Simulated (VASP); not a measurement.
A run of VASP 6.6.1 is set up as follows.

File INCAR:

```
SYSTEM = LiAg3
ALGO = Normal
EDIFF = 1E-6
ENCUT = 520
GGA = PS
ISIF = 2
ISMEAR = 0
LASPH = .TRUE.
LCHARG = .TRUE.
LELF = .TRUE.
LREAL = .FALSE.
LVHAR = .TRUE.
LWAVE = .FALSE.
NBANDS = 26
NELM = 100
PREC = Accurate
SIGMA = 0.1
```

The input KPOINTS:

```
k-points
0
G
  4 4 4
  0 0 0
```

POSCAR

```
LiAg3
1.0
    4.2774317773      0.0000000000      0.0000000000
    0.0000000000      4.2774317773      0.0000000000
    0.0000000000      0.0000000000      4.2774317773
Li Ag
1 3
Direct
    0.0000000000      0.0000000000      0.0000000000
    0.0000000000      0.5000000000      0.5000000000
    0.5000000000      0.0000000000      0.5000000000
    0.5000000000      0.5000000000      0.0000000000
```

Potentials or basis: VASP PAW PBE potentials, release 64 (Li_sv, Ag).

Run with:

```console
$ cat potpaw_PBE.64/Li_sv/POTCAR potpaw_PBE.64/Ag/POTCAR > POTCAR
$ mpirun -np 1 vasp_std > vasp.out
```

Task: Estimate the band gap on the k mesh.

Result: None (metal or under the smearing width).

Caveat: the k mesh is coarse (spacing up to 0.37 Å⁻¹), so the values aren't converged.

Cost: the PBEsol single point behind this (4 atoms in its input) needed 7.2 s (wall time) on one MPI rank of Intel Xeon 6975P-C (Granite Rapids). The host was shared with other jobs.
